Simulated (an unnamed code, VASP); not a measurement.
## Zr23Si7O60 (undercooled, nearly rigid 77ZrO2-23SiO2 (mol %) at 1800 K): VASP beside the unnamed code

Wanted: the spread between two codes on one cell, functional and k mesh. The cell is taken from a series of runs on this material, whose earlier steps may have relaxed, scaled, displaced or heated it; both programs get it as it stands.

Calculated with the unnamed code; plane waves, with VASP 6.6.1 beside it; PBE.

**1. The starting structure**

The cell holds 90 atoms: 23 Zr, 7 Si and 60 O. Cell: a = 10.716 Å, b = 10.716 Å, c = 10.716 Å, α = 90.0°, β = 90.0°, γ = 90.0°. As first built, before any earlier steps moved the atoms or strained the cell (in the runner's words): 90 atoms (23 Zr, 7 Si, 60 O) placed at random at 4.39 g/cm^3, melted at 4000 K for 10 ps at fixed volume with the Morse and Coulomb pair potential with partial charges (Pedone, Malavasi, Menziani, Cormack and Segre, J. Phys. Chem. B 110, 11780 (2006)). Snapshot at the end of a hold of 10 ps at 1800 K and fixed volume. The cell carries charge −1.

**2. The unnamed code: single point, PBE**

The unnamed code runs on its PAW soft_1 files.

With cell and atoms fixed, the geometry can't cause a difference; cores, projectors, grids and the points listed under the comparison can.

File input.yaml:

```yaml
crystal:
  lattice:
    - [10.716, 0.0, 0.0]
    - [0.0, 10.716, 0.0]
    - [0.0, 0.0, 10.716]
  atoms:
    - { symbol: Zr, position: [0.17943, 0.82367, 0.3157] }
    - { symbol: Zr, position: [0.997, 0.33344, 0.4234] }
    - { symbol: Zr, position: [0.30209, 0.65958, 0.62376] }
    - { symbol: Zr, position: [0.47105, 0.80138, 0.39931] }
    - { symbol: Zr, position: [0.11542, 0.1211, 0.21759] }
    - { symbol: Zr, position: [0.69236, 0.71871, 0.63165] }
    - { symbol: Zr, position: [0.46497, 0.75179, 0.85061] }
    - { symbol: Zr, position: [0.99884, 0.48019, 0.72577] }
    - { symbol: Zr, position: [0.97767, 0.81692, 0.71886] }
    - { symbol: Zr, position: [0.97766, 0.88491, 0.04215] }
    - { symbol: Zr, position: [0.71023, 0.94243, 0.85204] }
    - { symbol: Zr, position: [0.39173, 0.56352, 0.16962] }
    - { symbol: Zr, position: [0.43458, 0.0013, 0.11254] }
    - { symbol: Zr, position: [0.43567, 0.10599, 0.59303] }
    - { symbol: Zr, position: [0.82619, 0.16432, 0.67112] }
    - { symbol: Zr, position: [0.22924, 0.00173, 0.81919] }
    - { symbol: Zr, position: [0.8531, 0.7375, 0.37696] }
    - { symbol: Zr, position: [0.51938, 0.23825, 0.86742] }
    - { symbol: Zr, position: [0.08357, 0.56107, 0.15103] }
    - { symbol: Zr, position: [0.63802, 0.75508, 0.11505] }
    - { symbol: Zr, position: [0.01617, 0.2738, 0.95488] }
    - { symbol: Zr, position: [0.82274, 0.48363, 0.13664] }
    - { symbol: Zr, position: [0.69253, 0.00261, 0.37641] }
    - { symbol: Si, position: [0.44986, 0.37795, 0.54356] }
    - { symbol: Si, position: [0.27793, 0.46754, 0.89175] }
    - { symbol: Si, position: [0.1154, 0.05569, 0.54101] }
    - { symbol: Si, position: [0.69701, 0.52249, 0.85208] }
    - { symbol: Si, position: [0.71871, 0.44498, 0.43535] }
    - { symbol: Si, position: [0.32624, 0.26739, 0.31106] }
    - { symbol: Si, position: [0.84522, 0.17024, 0.17017] }
    - { symbol: O, position: [0.80284, 0.78203, 0.79068] }
    - { symbol: O, position: [0.00298, 0.15921, 0.54992] }
    - { symbol: O, position: [0.05691, 0.43967, 0.56056] }
    - { symbol: O, position: [0.83696, 0.28999, 0.07666] }
    - { symbol: O, position: [0.67803, 0.12898, 0.79935] }
    - { symbol: O, position: [0.92115, 0.29971, 0.77932] }
    - { symbol: O, position: [0.3512, 0.87305, 0.25418] }
    - { symbol: O, position: [0.55249, 0.87876, 0.97158] }
    - { symbol: O, position: [0.48248, 0.69688, 0.5727] }
    - { symbol: O, position: [0.98154, 0.45209, 0.27851] }
    - { symbol: O, position: [0.48472, 0.28331, 0.65935] }
    - { symbol: O, position: [0.33034, 0.13567, 0.23166] }
    - { symbol: O, position: [0.66245, 0.81502, 0.45518] }
    - { symbol: O, position: [0.40817, 0.25897, 0.44505] }
    - { symbol: O, position: [0.06743, 0.88502, 0.88132] }
    - { symbol: O, position: [0.01796, 0.71282, 0.07534] }
    - { symbol: O, position: [0.32109, 0.8167, 0.74929] }
    - { symbol: O, position: [0.85035, 0.91702, 0.32982] }
    - { symbol: O, position: [0.08234, 0.65592, 0.70501] }
    - { symbol: O, position: [0.58898, 0.85979, 0.73113] }
    - { symbol: O, position: [0.48237, 0.66051, 0.02777] }
    - { symbol: O, position: [0.14389, 0.41442, 0.83608] }
    - { symbol: O, position: [0.72445, 0.57633, 0.99401] }
    - { symbol: O, position: [0.94147, 0.08557, 0.07868] }
    - { symbol: O, position: [0.24863, 0.52251, 0.03338] }
    - { symbol: O, position: [0.8722, 0.00403, 0.74634] }
    - { symbol: O, position: [0.51593, 0.14311, 0.02633] }
    - { symbol: O, position: [0.58315, 0.9035, 0.22484] }
    - { symbol: O, position: [0.34092, 0.47895, 0.56309] }
    - { symbol: O, position: [0.75927, 0.58627, 0.48035] }
    - { symbol: O, position: [0.37739, 0.35502, 0.90302] }
    - { symbol: O, position: [0.81434, 0.53773, 0.75171] }
    - { symbol: O, position: [0.03009, 0.70731, 0.33263] }
    - { symbol: O, position: [0.13578, 0.25432, 0.09542] }
    - { symbol: O, position: [0.3787, 0.39028, 0.2423] }
    - { symbol: O, position: [0.1136, 0.93666, 0.16883] }
    - { symbol: O, position: [0.1777, 0.26885, 0.35364] }
    - { symbol: O, position: [0.24445, 0.64207, 0.2423] }
    - { symbol: O, position: [0.71332, 0.10466, 0.53086] }
    - { symbol: O, position: [0.51775, 0.6645, 0.26934] }
    - { symbol: O, position: [0.27772, 0.77271, 0.47246] }
    - { symbol: O, position: [0.13113, 0.00278, 0.39855] }
    - { symbol: O, position: [0.33442, 0.58535, 0.80933] }
    - { symbol: O, position: [0.81803, 0.34475, 0.49964] }
    - { symbol: O, position: [0.71692, 0.1221, 0.22897] }
    - { symbol: O, position: [0.78516, 0.87528, 0.02392] }
    - { symbol: O, position: [0.94593, 0.18993, 0.28797] }
    - { symbol: O, position: [0.77557, 0.6704, 0.21306] }
    - { symbol: O, position: [0.64367, 0.38242, 0.86462] }
    - { symbol: O, position: [0.71723, 0.42456, 0.28571] }
    - { symbol: O, position: [0.09954, 0.94057, 0.64006] }
    - { symbol: O, position: [0.87366, 0.776, 0.56619] }
    - { symbol: O, position: [0.57785, 0.43382, 0.4914] }
    - { symbol: O, position: [0.49169, 0.98878, 0.45768] }
    - { symbol: O, position: [0.30925, 0.96104, 0.98539] }
    - { symbol: O, position: [0.98356, 0.46125, 0.01508] }
    - { symbol: O, position: [0.25148, 0.10549, 0.59312] }
    - { symbol: O, position: [0.59604, 0.61934, 0.78385] }
    - { symbol: O, position: [0.41327, 0.08135, 0.77743] }
    - { symbol: O, position: [0.12618, 0.14145, 0.86384] }
total_charge: -1
kpoints:
  mp_grid: { grid: [1, 1, 1] }
hamiltonian:
  xc: pbe
  pseudopotentials: { kind: paw, paw: { folder: soft_1 } }
scf:
  occupations: { method: fermi_dirac, width: 0.01 }
  lower_state_search: "off"
output:
  forces: true
  stress: true
  populations: true
  dos:
    method: { smearing: { sigma: 0.15 } }
    de: 0.1
    projected: { site_lists: { O: [O], Si: [Si], Zr: [Zr] } }
  eigenvalues: true
  write_density: true
  write_potential: true
  volumetric_format: npy
magnetization:
  spin_polarized: true
  initial_magnetization: 1
```

Command:

```sh
$ dft run input.yaml --threads 4 --pin off --max-ram 8192MiB --backend cpu --events-out ev --progress --plain --runs-dir out
```

Numbers of over 12 decimals in the logs are rounded to 6 here.

The log of the run:

```text
Engine: dft, aarch64-unknown-linux-gnu
Pseudopotentials: kind: paw
Pseudopotential: Zr, paw, valence charge 12, recommended cutoff 420 eV (normal), soft_1/Zr.paw
Pseudopotential: Si, paw, valence charge 4, recommended cutoff 420 eV (normal), soft_1/Si.paw
Pseudopotential: O, paw, valence charge 6, recommended cutoff 420 eV (normal), soft_1/O.paw
Functional definition: PBE
  parameter kappa = 0.804
  parameter beta = 0.066725
  exchange = pbe_x(kappa = kappa, mu = beta*pi^2/3)
  correlation = pbe_c(beta = beta)
Crystal: 90 atoms, lattice volume = 1230.547 Å³
Basis set: ecut = 420 eV, 23871 PW (Γ), exchange–correlation on 144×144×144 points (8 copies of the dense FFT grid, shifted against one another)
Bands: 423, of which v1, the nominal top of the filled ones, is band 333 counted from 1 (332 counted from 0)
Symmetry: 1 space group operations
Space group: P1 (ITA 1), of the structure as read, at distance tolerance 1.1e-4 Å
Magnetic group: BNS 1.1 (UNI 1), of the structure as read, at distance tolerance 1.1e-4 Å
k-points: 1
Non-local potential: Zr, projectors of the file, l = 0: 3, l = 1: 2, l = 2: 2, l = 3: 1
Non-local potential: Si, projectors of the file, l = 0: 2, l = 1: 2, l = 2: 1
Non-local potential: O, projectors of the file, l = 0: 2, l = 1: 2, l = 2: 1
PAW form: soft (Blöchl's): semilocal exchange-correlation on the pseudo side does not see the compensation charge
PAW one-centre angular grid: Zr, 590 points (default); XC on 64 Gauss nodes
PAW one-centre angular grid: Si, 110 points (default); XC on 64 Gauss nodes
PAW one-centre angular grid: O, 110 points (default); XC on 64 Gauss nodes
Initial density: superposition of atomic densities (chi_scale 0.1, normalization cell, long waves kept (reshape's long-wave potential 0.96 eV rms))
Starting moments: Σ|m| = 1 μB on 90 of 90 sites
Initial wavefunctions: pseudopotential atomic-orbital guess
Functional: x = pbe(κ = 0.804, μ = 0.219515), c = pbe(β = 0.066725)
SCF iter   1: F=—  HF=-134873.494804 eV  |F-HF|=—  |Δ(HF+E_count)|=         —  Δρ=3.23e-2 (↑3.23e-2 ↓3.23e-2)  dr2=1.07e2  dr2_m=9.52e-2  M=1.000 μB ∫|m|=1.059 μB  β_m=1.00  ethr=3.10e-3  ⟨swp⟩=6.0  Hψ=2878  notcnv=0  defer=148
preconditioner: auto → Resta (q_TF=auto, 2.462 Å⁻¹)  ε∞=5.5  [insulator: Δε(μ)=0.112 eV  Ē_g=10.914 eV  σ=0.010 eV  W_gap=0.99  n_scr=304 (ndim 8)  ℏωp=23.2 eV  f_vac=0.026  D(μ)=0.73/eV (n_scr^D=0)  ε∞_Penn≈5.5]
spin=Collinear: Resta preconditioning applied to the charge; magnetization (m = ρ↑ − ρ↓) channel mixes plain (no charge-response kernel on spin).
SCF iter   2: F=—  HF=-134860.299940 eV  |F-HF|=—  |Δ(HF+E_count)|=         —  Δρ=2.22e-2 (↑2.22e-2 ↓2.21e-2)  dr2=5.10e1  dr2_m=1.64e-2  M=1.000 μB ∫|m|=1.080 μB  β_m=0.30  ethr=3.10e-3  ⟨swp⟩=2.0  Hψ=1352  notcnv=0  defer=164
Mixer restart at iter 2: flushing history
SCF iter   3: F=—  HF=-134854.448729 eV  |F-HF|=—  |Δ(HF+E_count)|=    5.85e0  Δρ=1.65e-2 (↑1.65e-2 ↓1.65e-2)  dr2=2.81e1  dr2_m=1.22e-2  M=1.000 μB ∫|m|=1.074 μB  β_m=0.30  ethr=3.10e-3  ⟨swp⟩=2.0  Hψ=985  notcnv=0  defer=170
SCF iter   4: F=—  HF=-134848.019563 eV  |F-HF|=—  |Δ(HF+E_count)|=    6.43e0  Δρ=6.54e-3 (↑6.54e-3 ↓6.24e-3)  dr2=1.84e0  dr2_m=1.23e-2  M=1.000 μB ∫|m|=1.062 μB  β_m=0.30  ethr=3.10e-3  ⟨swp⟩=4.0  Hψ=2176  notcnv=0  defer=167
SCF iter   5: F=—  HF=-134847.959892 eV  |F-HF|=—  |Δ(HF+E_count)|=   5.97e-2  Δρ=3.01e-3 (↑3.01e-3 ↓2.95e-3)  dr2=5.40e-1  dr2_m=7.67e-3  M=1.000 μB ∫|m|=1.063 μB  β_m=0.30  ethr=2.77e-4  ⟨swp⟩=4.0  Hψ=1359  notcnv=0  defer=163
SCF iter   6: F=—  HF=-134848.008286 eV  |F-HF|=—  |Δ(HF+E_count)|=   4.84e-2  Δρ=1.76e-3 (↑1.72e-3 ↓1.76e-3)  dr2=1.86e-1  dr2_m=4.41e-3  M=1.000 μB ∫|m|=1.058 μB  β_m=0.30  ethr=8.13e-5  ⟨swp⟩=5.0  Hψ=1084  notcnv=0  defer=163
SCF iter   7: F=—  HF=-134848.074002 eV  |F-HF|=—  |Δ(HF+E_count)|=   6.57e-2  Δρ=9.77e-4 (↑9.29e-4 ↓9.77e-4)  dr2=3.14e-2  dr2_m=2.48e-3  M=1.000 μB ∫|m|=1.057 μB  β_m=0.30  ethr=2.79e-5  ⟨swp⟩=6.5  Hψ=1163  notcnv=0  defer=163
SCF iter   8: F=—  HF=-134848.097623 eV  |F-HF|=—  |Δ(HF+E_count)|=   2.36e-2  Δρ=5.66e-4 (↑5.60e-4 ↓5.66e-4)  dr2=8.52e-3  dr2_m=1.50e-3  M=1.000 μB ∫|m|=1.057 μB  β_m=0.30  ethr=4.72e-6  ⟨swp⟩=2.0  Hψ=1465  notcnv=0  defer=170
Mixer restart at iter 8: flushing history
spin-set hold released at iteration 8 (site moments contracting): the magnetisation degrees of freedom join the quasi-Newton model from the next iteration; the mixer history was flushed
SCF iter   9: F=—  HF=-134848.102053 eV  |F-HF|=—  |Δ(HF+E_count)|=   4.43e-3  Δρ=4.26e-4 (↑4.26e-4 ↓4.25e-4)  dr2=5.51e-3  dr2_m=8.99e-4  M=1.000 μB ∫|m|=1.057 μB  β_m=0.65  ethr=1.28e-6  ⟨swp⟩=2.5  Hψ=1167  notcnv=0  defer=170
SCF iter  10: F=—  HF=-134848.111202 eV  |F-HF|=—  |Δ(HF+E_count)|=   9.15e-3  Δρ=1.09e-4 (↑1.09e-4 ↓1.05e-4)  dr2=8.35e-4  dr2_m=5.74e-6  M=1.000 μB ∫|m|=1.058 μB  β_m=0.68  ethr=8.29e-7  ⟨swp⟩=3.5  Hψ=1314  notcnv=0  defer=170
[...]
k-point 0 ↓: bands = [... 329 lower, 6.6313, 6.6443, 6.6728, 10.4701, 10.6303, 10.7179, 10.7333, 10.8110, ... 86 higher]
--- Löwdin populations: 90 sites ---
  site symbol       q [e]    m [muB]
     0     Zr     10.5282     0.0026
     1     Zr     10.4850     0.0306
     2     Zr     10.4544     0.0006
     3     Zr     10.5380     0.0012
     4     Zr     10.5176     0.0004
     5     Zr     10.4645     0.0012
     6     Zr     10.5041     0.0008
     7     Zr     10.4821     0.0007
     8     Zr     10.5380     0.0010
     9     Zr     10.5553     0.0368
    10     Zr     10.5403     0.0023
    11     Zr     10.4917     0.0059
    12     Zr     10.4874     0.0007
    13     Zr     10.4635     0.0002
    14     Zr     10.4774     0.0000
    15     Zr     10.5258     0.0003
    16     Zr     10.5639     0.0064
    17     Zr     10.4786     0.0001
    18     Zr     10.6575     0.3243
    19     Zr     10.5171     0.0074
    20     Zr     10.4947     0.0074
    21     Zr     10.6421     0.4875
    22     Zr     10.5225     0.0015
    23     Si      2.3468     0.0001
[...]
82      O      6.7627    -0.0002
    83      O      6.7084    -0.0000
    84      O      6.6371    -0.0000
    85      O      6.6900    -0.0029
    86      O      6.6962     0.0000
    87      O      6.7085    -0.0001
    88      O      6.7004    -0.0000
    89      O      6.6363    -0.0000
  spilling = 0.005876 (of n_electrons = 665.000000)
```

It took 55 s on 4 threads of Arm Neoverse V2, shared host; peak memory 2.8 GiB.

The column dr2 measures how far the density is from self-consistency, as an energy; F and HF (Harris–Foulkes) agree once it is small.

(Continued in part 2 of 2.)

[Lines on the potential files, build, host, timing and source positions are cut from VASP's logs without a mark.]

[Logs are printed without paths, hosts, clocks, repeated set-up lines and the standing remarks that a program may print on its own settings, such as how far it seeks lower states.]

[Hosts, paths, dates, database ids (printed as entryN), source tags and the programs' standing remarks are cut or masked in the printed files.]

[VASP runs that did not converge can be left out without a line of their own.]
